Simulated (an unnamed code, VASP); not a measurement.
# H3SO4F (Pnma) in two plane-wave programs

One calculation is typed for both programs; each brings its own data sets. How far apart do they land? Of the first pair: The structure shown is the start of the unnamed-code relaxation below; VASP solves that cell, so the two are compared at the walk's first step.

Calculated with the unnamed code; plane waves, with VASP 6.6.1 beside it; PBEsol.

## Step 1: Starting point

Symmetry: Pnma, No. 62, orthorhombic system. Conventional cell: a = 8.204 Å, b = 6.539 Å, c = 7.698 Å, α = 90.00°, β = 90.00°, γ = 90.00°. H has 1 O at 1.00 Å nearest. Nearest to H lie 1 O at 1.03 Å. S has 3 O at 1.44 to 1.46 Å and 1 F at 1.61 Å nearest. O has 1 S at 1.46 Å nearest. Nearest to O lie 1 S at 1.44 Å. Nearest to O lie 3 H at 1.00 to 1.03 Å. Farther neighbours and most contacts between anions are not listed.

## Step 2: unnamed code: relaxation, PBEsol

The unnamed code runs on its default PAW (the set named soft_2) files.

The two programs are compared at the cell with which this relaxation starts, whose forces are those of its first step.

Contents of input.yaml:

```yaml
crystal:
  lattice:
    - [8.20397, 0.0, 0.0]
    - [0.0, 6.539087, 0.0]
    - [0.0, 0.0, 7.697721]
  atoms:
    - { symbol: H, position: [0.73161, 0.25, 0.920076] }
    - { symbol: H, position: [0.26839, 0.75, 0.079924] }
    - { symbol: H, position: [0.76839, 0.75, 0.420076] }
    - { symbol: H, position: [0.23161, 0.25, 0.579924] }
    - { symbol: H, position: [0.415019, 0.620141, 0.187183] }
    - { symbol: H, position: [0.584981, 0.120141, 0.812817] }
    - { symbol: H, position: [0.084981, 0.379859, 0.687183] }
    - { symbol: H, position: [0.915019, 0.879859, 0.312817] }
    - { symbol: H, position: [0.915019, 0.620141, 0.312817] }
    - { symbol: H, position: [0.084981, 0.120141, 0.687183] }
    - { symbol: H, position: [0.584981, 0.379859, 0.812817] }
    - { symbol: H, position: [0.415019, 0.879859, 0.187183] }
    - { symbol: S, position: [0.01335, 0.25, 0.192604] }
    - { symbol: S, position: [0.98665, 0.75, 0.807396] }
    - { symbol: S, position: [0.48665, 0.75, 0.692604] }
    - { symbol: S, position: [0.51335, 0.25, 0.307396] }
    - { symbol: O, position: [0.02839, 0.43586, 0.295989] }
    - { symbol: O, position: [0.47161, 0.93586, 0.795989] }
    - { symbol: O, position: [0.02839, 0.06414, 0.295989] }
    - { symbol: O, position: [0.97161, 0.56414, 0.704011] }
    - { symbol: O, position: [0.38848, 0.25, 0.43938] }
    - { symbol: O, position: [0.61152, 0.75, 0.56062] }
    - { symbol: O, position: [0.11152, 0.75, 0.93938] }
    - { symbol: O, position: [0.88848, 0.25, 0.06062] }
    - { symbol: O, position: [0.155239, 0.25, 0.680952] }
    - { symbol: O, position: [0.844761, 0.75, 0.319048] }
    - { symbol: O, position: [0.344761, 0.75, 0.180952] }
    - { symbol: O, position: [0.655239, 0.25, 0.819048] }
    - { symbol: O, position: [0.47161, 0.56414, 0.795989] }
    - { symbol: O, position: [0.52839, 0.06414, 0.204011] }
    - { symbol: O, position: [0.52839, 0.43586, 0.204011] }
    - { symbol: O, position: [0.97161, 0.93586, 0.704011] }
    - { symbol: F, position: [0.180621, 0.25, 0.082754] }
    - { symbol: F, position: [0.819379, 0.75, 0.917246] }
    - { symbol: F, position: [0.319379, 0.75, 0.582754] }
    - { symbol: F, position: [0.680621, 0.25, 0.417246] }
basis:
  ecutwfc: 420
  xc_grid: 2
hamiltonian:
  xc: pbesol
kpoints:
  mp_grid: { grid: [4, 4, 4] }
scf:
  occupations: { method: fermi_dirac, width: 0.01 }
  max_iter: 150
output:
  forces: true
  stress: true
relax:
  f_tol: 0.01
  max_steps: 60
  cell: {}
checkpoint:
  write: "../pbesol.run"
  compress: false
  write_wavefunctions: false
  write_every: 100000
```

The run is started by

```console
$ dft run input.yaml --threads 4 --pin off --max-ram 6594MiB --backend cpu --events-out ev --progress --plain --runs-dir out
```

Numbers of over 12 decimals in the logs are rounded to 6 here.

The log of the run:

```text
Engine: dft, x86_64-unknown-linux-gnu
Pseudopotentials: kind: paw
Pseudopotential: H, paw, valence charge 1, recommended cutoff 420 eV (normal), H.paw
Pseudopotential: S, paw, valence charge 6, recommended cutoff 420 eV (normal), S.paw
Pseudopotential: O, paw, valence charge 6, recommended cutoff 420 eV (normal), O.paw
Pseudopotential: F, paw, valence charge 7, recommended cutoff 420 eV (normal), F.paw
Functional definition: PBEsol
  exchange = pbesol_x
  correlation = pbesol_c
Crystal: 36 atoms, lattice volume = 412.956 Å³
Basis set: ecut = 420 eV, 8107 PW (Γ), exchange–correlation on 120×90×108 points (8 copies of the dense FFT grid, shifted against one another)
Bands: 116, of which v1, the nominal top of the filled ones, is band 80 counted from 1 (79 counted from 0)
Symmetry: 8 space group operations
Space group: Pnma (ITA 62), of the structure as read, at distance tolerance 7.4e-5 Å
k-points: 27 of 64
Non-local potential: H, projectors of the file, l = 0: 2, l = 1: 1
Non-local potential: S, projectors of the file, l = 0: 2, l = 1: 2, l = 2: 2
Non-local potential: O, projectors of the file, l = 0: 2, l = 1: 2, l = 2: 1
Non-local potential: F, projectors of the file, l = 0: 2, l = 1: 2, l = 2: 1
PAW form: soft (Blöchl's): semilocal exchange-correlation on the pseudo side does not see the compensation charge
PAW frozen core: S, regenerated for the run's functional, and the local potential with it (the file was generated under x = pbe(κ = 0.804, μ = 0.219515), c = pbe(β = 0.066725))
PAW frozen core: O, regenerated for the run's functional, and the local potential with it (the file was generated under x = pbe(κ = 0.804, μ = 0.219515), c = pbe(β = 0.066725))
PAW frozen core: F, regenerated for the run's functional, and the local potential with it (the file was generated under x = pbe(κ = 0.804, μ = 0.219515), c = pbe(β = 0.066725))
PAW one-centre angular grid: H, 110 points (default); XC on 64 Gauss nodes
PAW one-centre angular grid: S, 110 points (default); XC on 64 Gauss nodes
PAW one-centre angular grid: O, 110 points (default); XC on 64 Gauss nodes
PAW one-centre angular grid: F, 110 points (default); XC on 64 Gauss nodes
Initial density: superposition of atomic densities (neutral atoms: chi_scale 0, normalization atom), corrected by the library's trained network
Initial wavefunctions: pseudopotential atomic-orbital guess
Functional: x = pbesol(κ = 0.804, μ = 0.123457), c = pbesol(β = 0.046)
SCF iter   1: F=—  HF=-15898.881351 eV  |F-HF|=—  |Δ(HF+E_count)|=         —  Δρ=9.26e-3  dr2=2.82e-1  ethr=1.77e-3  ⟨swp⟩=6.0  Hψ=15019  notcnv=0  defer=182
preconditioner: auto → Resta (q_TF=auto, 2.329 Å⁻¹)  ε∞=2.6  [insulator: Δε(μ)=5.524 eV  Ē_g=18.099 eV  σ=0.010 eV  W_gap=1.00  n_scr=86 (ndim 8)  ℏωp=23.1 eV  f_vac=0.230  D(μ)=0.00/eV (n_scr^D=0)  ε∞_Penn≈2.6]
SCF iter   2: F=—  HF=-15898.798852 eV  |F-HF|=—  |Δ(HF+E_count)|=   8.25e-2  Δρ=2.55e-3  dr2=1.49e-2  ethr=1.76e-4  ⟨swp⟩=2.0  Hψ=5330  notcnv=0  defer=772
SCF iter   3: F=—  HF=-15898.805490 eV  |F-HF|=—  |Δ(HF+E_count)|=   6.64e-3  Δρ=1.13e-3  dr2=4.73e-3  ethr=9.31e-6  ⟨swp⟩=2.0  Hψ=4503  notcnv=0  defer=772
SCF iter   4: F=—  HF=-15898.807845 eV  |F-HF|=—  |Δ(HF+E_count)|=   2.35e-3  Δρ=7.80e-4  dr2=1.79e-3  ethr=2.96e-6  ⟨swp⟩=2.0  Hψ=4180  notcnv=0  defer=772
SCF iter   5: F=—  HF=-15898.807567 eV  |F-HF|=—  |Δ(HF+E_count)|=   2.78e-4  Δρ=1.23e-4  dr2=7.88e-5  ethr=1.12e-6  ⟨swp⟩=2.0  Hψ=4029  notcnv=0  defer=772
SCF iter   6: F=—  HF=-15898.807499 eV  |F-HF|=—  |Δ(HF+E_count)|=   6.83e-5  Δρ=1.04e-4  dr2=3.54e-5  ethr=4.92e-8  ⟨swp⟩=2.2  Hψ=4535  notcnv=0  defer=772
SCF iter   7: F=—  HF=-15898.807493 eV  |F-HF|=—  |Δ(HF+E_count)|=   5.91e-6  Δρ=2.30e-5  dr2=1.61e-6  ethr=2.21e-8  ⟨swp⟩=2.0  Hψ=4263  notcnv=0  defer=772
SCF iter   8: F=—  HF=-15898.807494 eV  |F-HF|=—  |Δ(HF+E_count)|=   7.23e-7  Δρ=7.75e-6  dr2=2.03e-7  ethr=1.01e-9  ⟨swp⟩=2.0  Hψ=4074  notcnv=0  defer=772
SCF iter   9: F=—  HF=-15898.807494 eV  |F-HF|=—  |Δ(HF+E_count)|=   2.73e-7  Δρ=6.89e-6  dr2=1.50e-7  ethr=6.25e-11  ⟨swp⟩=5.0  Hψ=10134  notcnv=0
SCF iter  10: F=-15898.807494 eV  HF=-15898.807494 eV  |F-HF|=6.29e-9  |Δ(HF+E_count)|=   1.64e-8  Δρ=1.15e-6  dr2=4.45e-9  ethr=6.25e-11  ⟨swp⟩=3.0  Hψ=10555  notcnv=0
SCF 1 converged in 10 iterations: F = -15898.807494 eV  dr2 = 4.45e-9
  greatest PAW one-centre occupation: 0.935 electrons in one spin orbital (limit 2), on the F atom at site 35 (counted from 0), in its partial waves of l = 0
relax step   1: F+E_penalty+E_count = -15898.80749398 eV  Δ(F+E_penalty+E_count) = +0.000e0 eV  max|allowed force component| = 4.350e-1 eV/Å  Δτ_max = 0.0000 Å  P = -0.876 GPa  Ω = 412.956 Å³  (10 SCF iters, dr2 threshold 1.00e-7 eV, accepted)
[...]
relax step  39: F+E_penalty+E_count = -15899.12818573 eV  Δ(F+E_penalty+E_count) = +5.143e-3 eV  max|allowed force component| = 5.920e-3 eV/Å  Δτ_max = 0.0312 Å  P = -0.005 GPa  Ω = 488.480 Å³  energy of the carried Pulay correction = -6.306e-3 eV  (8 SCF iters, dr2 threshold 1.64e-8 eV, accepted)
[...]
relax step  40: F+E_penalty+E_count = -15899.13560012 eV  Δ(F+E_penalty+E_count) = -7.414e-3 eV  max|allowed force component| = 5.613e-3 eV/Å  Δτ_max = 0.0000 Å  P = +0.002 GPa  Ω = 488.480 Å³  stress off target by 4.29e-2 GPa  SCF on the basis re-selected at this cell (its energy is not comparable with the rows above)  (6 SCF iters)
basis re-selected at this cell: Δ(F+E_penalty+E_count) = -7.414e-3 eV, ΔP = +0.007 GPa vs the last step (what re-selecting the basis moved, of the pressure what is left beyond the Pulay correction that the steps carried, after the strain that the cell walked since its last selection, with what the two solves' SCF thresholds leave and, on support functions, any second-order correction that the steps lacked; it is no m [...]
SCF converged after 6 iterations
Free energy (F): -15899.135600 eV
Harris-Foulkes:  -15899.135600 eV  (|F-HF|=2.58e-10)
Internal energy: -15899.135600 eV  (E = F + TS)
E sigma→0 (E₀):  -15899.135600 eV
Fermi energy:    1.334886 eV
--- Per-component energies (eV) ---
  E_band       = -1547.342152
  E_kinetic    = 4262.177460
  E_local      = -14687.322183  (includes V_loc(G=0)·N_el)
  E_nonlocal   = 1193.430391
  E_hartree    = 5469.267339
  E_xc         = -1962.770809
  E_vxc        = -2378.275569  (∫ρ·V_xc dr)
  E_paw        = -5565.507451  (= ΣΔE_a)
  E_vpaw       = -875.921452  (= ΣTr[D̂ρ^β])
  E_aug_tail   = 0.035094  (compensation charges beyond the density's cutoff)
  E_ewald      = -4609.427616
  E_core_change = 0.982174  (= ΣΔE_core)
  E_smearing   = -0.000000  (= −TS)
  E_closure    = -0.000000  (closes the sum)
  Σ components = -15899.135600   (vs F -15899.135600, Δ=0.00e0)
--- Forces (eV/Å), atoms counted from 1 ---
  atom   1  H      0.00095847    -0.00000000     0.00120826
  atom   2  H     -0.00095847    -0.00000000    -0.00120826
  atom   3  H     -0.00095847    -0.00000000     0.00120826
  atom   4  H      0.00095847    -0.00000000    -0.00120826
  atom   5  H     -0.00044459     0.00006202     0.00019585
  atom   6  H      0.00044459     0.00006202    -0.00019585
  atom   7  H      0.00044459    -0.00006202     0.00019585
  atom   8  H     -0.00044459    -0.00006202    -0.00019585
  atom   9  H     -0.00044459     0.00006202    -0.00019585
  atom  10  H      0.00044459     0.00006202     0.00019585
  atom  11  H      0.00044459    -0.00006202    -0.00019585
  atom  12  H     -0.00044459    -0.00006202     0.00019585
  atom  13  S     -0.00239585     0.00000000    -0.00119050
  atom  14  S      0.00239585     0.00000000     0.00119050
  atom  15  S      0.00239585     0.00000000    -0.00119050
  atom  16  S     -0.00239585     0.00000000     0.00119050
  atom  17  O     -0.00180391    -0.00194411    -0.00084552
  atom  18  O      0.00180391    -0.00194411    -0.00084552
  atom  19  O     -0.00180391     0.00194411    -0.00084552
  atom  20  O      0.00180391     0.00194411     0.00084552
  atom  21  O      0.00561282     0.00000000    -0.00329443
  atom  22  O     -0.00561282    -0.00000000     0.00329443
  atom  23  O     -0.00561282     0.00000000    -0.00329443
  atom  24  O      0.00561282     0.00000000     0.00329443
[...]
atom  29  O      0.00180391     0.00194411    -0.00084552
  atom  30  O     -0.00180391     0.00194411     0.00084552
  atom  31  O     -0.00180391    -0.00194411     0.00084552
  atom  32  O      0.00180391    -0.00194411     0.00084552
  atom  33  F     -0.00037191     0.00000000    -0.00019000
  atom  34  F      0.00037191     0.00000000     0.00019000
  atom  35  F      0.00037191     0.00000000    -0.00019000
  atom  36  F     -0.00037191     0.00000000     0.00019000
  max |Σ_I F_I| component: 2.11e-18 eV/Å
--- Stress (GPa, compression-positive) ---
        0.042872       0.000000       0.000000
        0.000000       0.002140       0.000000
        0.000000       0.000000      -0.039045
  P = ⅓ Tr σ = 0.0020 GPa (0.020 kbar)
--- Relaxed structure (33 steps of the walk, 32 accepted, 7 SCFs on fresh bases) ---
  F+E_penalty+E_count = -15899.13560012 eV   max|allowed force component| = 5.613e-3 eV/Å   (the final SCF, on the basis selected at the relaxed cell)
  cell:  # Å, volume = 488.4800 Å³
    - [9.549175, 0.0, 0.0]
    - [0.0, 6.583396, 0.0]
    - [0.0, 0.0, 7.770178]
  atoms:
    - { symbol: H, position: [0.721263, 0.250000, 0.967941] }
    - { symbol: H, position: [0.278737, 0.750000, 0.032059] }
    - { symbol: H, position: [0.778737, 0.750000, 0.467941] }
    - { symbol: H, position: [0.221263, 0.250000, 0.532059] }
    - { symbol: H, position: [0.382972, 0.621172, 0.168822] }
    - { symbol: H, position: [0.617028, 0.121172, 0.831178] }
    - { symbol: H, position: [0.117028, 0.378828, 0.668822] }
    - { symbol: H, position: [0.882972, 0.878828, 0.331178] }
    - { symbol: H, position: [0.882972, 0.621172, 0.331178] }
    - { symbol: H, position: [0.117028, 0.121172, 0.668822] }
    - { symbol: H, position: [0.617028, 0.378828, 0.831178] }
    - { symbol: H, position: [0.382972, 0.878828, 0.168822] }
    - { symbol: S, position: [-0.068803, 0.250000, 0.215826] }
    - { symbol: S, position: [1.068803, 0.750000, 0.784174] }
    - { symbol: S, position: [0.568803, 0.750000, 0.715826] }
    - { symbol: S, position: [0.431197, 0.250000, 0.284174] }
    - { symbol: O, position: [-0.027981, 0.434427, 0.305953] }
    - { symbol: O, position: [0.527981, 0.934427, 0.805953] }
    - { symbol: O, position: [-0.027981, 0.065573, 0.305953] }
    - { symbol: O, position: [1.027981, 0.565573, 0.694047] }
    - { symbol: O, position: [0.289594, 0.250000, 0.352510] }
    - { symbol: O, position: [0.710406, 0.750000, 0.647490] }
    - { symbol: O, position: [0.210406, 0.750000, 0.852510] }
    - { symbol: O, position: [0.789594, 0.250000, 0.147490] }
    - { symbol: O, position: [0.176887, 0.250000, 0.651616] }
    - { symbol: O, position: [0.823113, 0.750000, 0.348384] }
    - { symbol: O, position: [0.323113, 0.750000, 0.151616] }
    - { symbol: O, position: [0.676887, 0.250000, 0.848384] }
    - { symbol: O, position: [0.527981, 0.565573, 0.805953] }
    - { symbol: O, position: [0.472019, 0.065573, 0.194047] }
    - { symbol: O, position: [0.472019, 0.434427, 0.194047] }
    - { symbol: O, position: [1.027981, 0.934427, 0.694047] }
    - { symbol: F, position: [0.028354, 0.250000, 0.050195] }
    - { symbol: F, position: [0.971646, 0.750000, 0.949805] }
    - { symbol: F, position: [0.471646, 0.750000, 0.550195] }
    - { symbol: F, position: [0.528354, 0.250000, 0.449805] }
```

Wall time 13 min (4 threads of Intel Xeon Platinum 8259CL at 2.50GHz (Skylake/Cascade Lake), shared host); peak memory 2.1 GiB.

Reading the cycles: dr2 is the Hartree energy of the density residual (eV), the measure of convergence; HF is the Harris–Foulkes estimate of the energy, which meets the free energy F at convergence.

## Step 3: VASP: single point, PBEsol, start cell, pair 1

The same cell, functional, mesh and smearing now go to VASP, with its own data sets.

Lines of VASP's logs that name or quote its potential files are left out.

Contents of INCAR:

```
SYSTEM = H3SO4F
PREC = Accurate
ENCUT = 520
EDIFF = 1E-06
NELM = 120
ISMEAR = -1
SIGMA = 0.01
LREAL = Auto
ALGO = Normal
GGA = PS
NBANDS = 108
LORBIT = 11
LWAVE = .FALSE.
LCHARG = .FALSE.
ISIF = 2
LASPH = .TRUE.
GGA_COMPAT = .FALSE.
EFERMI = MIDGAP
KPAR = 4
```

Contents of POSCAR:

```
H3SO4F
1.0
    8.2039700000      0.0000000000      0.0000000000
    0.0000000000      6.5390870000      0.0000000000
    0.0000000000      0.0000000000      7.6977210000
H S O F
12 4 16 4
Direct
    0.7316099401      0.2500000000      0.9200760199
    0.2683900599      0.7500000000      0.0799240451
    0.7683900599      0.7500000000      0.4200760199
    0.2316099401      0.2500000000      0.5799240451
    0.4150189481      0.6201409692      0.1871830637
    0.5849810519      0.1201409693      0.8128170013
    0.0849810519      0.3798590308      0.6871830637
    0.9150189481      0.8798590308      0.3128170013
    0.9150189481      0.6201409692      0.3128170013
    0.0849810519      0.1201409693      0.6871830637
    0.5849810519      0.3798590308      0.8128170013
    0.4150189481      0.8798590308      0.1871830637
    0.0133500001      0.2500000000      0.1926040188
    0.9866499999      0.7500000000      0.8073960462
    0.4866499999      0.7500000000      0.6926040188
    0.5133500001      0.2500000000      0.3073960462
    0.0283900356      0.4358599679      0.2959890337
    0.4716099644      0.9358599679      0.7959890336
    0.0283900356      0.0641400321      0.2959890337
    0.9716099644      0.5641400321      0.7040110314
    0.3884799676      0.2500000000      0.4393800451
    0.6115200324      0.7500000000      0.5606200199
    0.1115200324      0.7500000000      0.9393800451
    0.8884799676      0.2500000000      0.0606200199
    0.1552389880      0.2500000000      0.6809520636
    0.8447610120      0.7500000000      0.3190480014
    0.3447610120      0.7500000000      0.1809520636
    0.6552389880      0.2500000000      0.8190480014
    0.4716099644      0.5641400321      0.7959890336
    0.5283900356      0.0641400321      0.2040110314
    0.5283900356      0.4358599679      0.2040110314
    0.9716099644      0.9358599679      0.7040110314
    0.1806209677      0.2500000000      0.0827540385
    0.8193790323      0.7500000000      0.9172460265
    0.3193790323      0.7500000000      0.5827540385
    0.6806209677      0.2500000000      0.4172460265
```

Contents of KPOINTS:

```
Automatic mesh
0
Gamma
4 4 4
0 0 0
```

PAW data sets: H, S, O and F (PBE family, release 64).

The run is started by

```console
$ mpirun -np 4 vasp_std
```

The log of the run:

```text
[banner, memory and clock lines left out]
running    4 mpi-ranks, on    1 nodes
[...]
|                                                                             |
|               ----> ADVICE to this user running VASP <----                  |
|                                                                             |
|     You enforced a specific xc type in the INCAR file but a different       |
|     [... a line on the potential file left out ...]
|     I HOPE YOU KNOW WHAT YOU ARE DOING!                                     |
|                                                                             |

 LDA part: xc-table for (Slater+PW92), standard interpolation
 POSCAR, INCAR and KPOINTS ok, starting setup
[...]
entering main loop
       N       E                     dE             d eps       ncg     rms          rms(c)
DAV:   1     0.112266031615E+04    0.11227E+04   -0.84509E+04  5904   0.137E+03
DAV:   2    -0.128394443587E+03   -0.12511E+04   -0.12172E+04  7160   0.332E+02
DAV:   3    -0.214986534837E+03   -0.86592E+02   -0.85999E+02  7192   0.924E+01
DAV:   4    -0.216267157624E+03   -0.12806E+01   -0.12741E+01  7248   0.120E+01
[...]
DAV:  14    -0.196009550578E+03    0.68518E-05   -0.32889E-05  7264   0.264E-02    0.141E-02
DAV:  15    -0.196009551835E+03   -0.12564E-05   -0.17876E-05  7024   0.141E-02    0.661E-03
DAV:  16    -0.196009552512E+03   -0.67721E-06   -0.11605E-06  4312   0.558E-03
   1 F= -.19600955E+03 E0= -.19600955E+03  d E =0.000000E+00
```

Parts of OUTCAR (step 3):

```text
  Total       -4.0186318     -3.5438535     -3.3243890      0.0000000      0.0000000      0.0000000
  in kB      -15.5914123    -13.7493763    -12.8979020      0.0000000      0.0000000      0.0000000
  external PRESSURE =     -14.0795635 kB  Pullay stress =       0.0000000 kB

 POSITION                                       TOTAL-FORCE (eV/Angst)
 -----------------------------------------------------------------------------------
      6.00211      1.63477      7.08249         0.155416      0.000000      0.162703
      2.20186      4.90432      0.61523        -0.155416      0.000000     -0.162703
      6.30385      4.90432      3.23363        -0.155416      0.000000      0.162703
      1.90012      1.63477      4.46409         0.155416      0.000000     -0.162703
      3.40480      4.05516      1.44088         0.084757     -0.157725      0.028897
      4.79917      0.78561      6.25684        -0.084757     -0.157725     -0.028897
      0.69718      2.48393      5.28974        -0.084757      0.157725      0.028897
      7.50679      5.75347      2.40798         0.084757      0.157725     -0.028897
      7.50679      4.05516      2.40798         0.084757     -0.157725     -0.028897
      0.69718      0.78561      5.28974        -0.084757     -0.157725      0.028897
      4.79917      2.48393      6.25684        -0.084757      0.157725     -0.028897
      3.40480      5.75347      1.44088         0.084757      0.157725      0.028897
      0.10952      1.63477      1.48261         0.126038      0.000000     -0.054044
      8.09445      4.90432      6.21511        -0.126038      0.000000      0.054044
[...]
-----------------------------------------------------------------------------------
    total drift:                                0.000000      0.000000     -0.001915

  FREE ENERGIE OF THE ION-ELECTRON SYSTEM (eV)
  ---------------------------------------------------
  free  energy   TOTEN  =      -196.0095525119 eV

  energy  without entropy=     -196.0095525119  energy(sigma->0) =     -196.00955251

[... 3 further parts left out ...]
[key lines of the parts left out:]
E-fermi :   0.9499
```

The run ends at a pressure of -1.41 GPa, with forces up to 0.36 eV/Å.

[end of part 1 of 2]

[Lines on the potential files, build, host, timing and source positions are cut from VASP's logs without a mark.]

[Logs are printed without paths, hosts, clocks, repeated set-up lines and the standing remarks that a program may print on its own settings, such as how far it seeks lower states.]

[Hosts, paths, dates, database ids (printed as entryN), source tags and the programs' standing remarks are cut or masked in the printed files.]

[VASP runs that did not converge can be left out without a line of their own.]
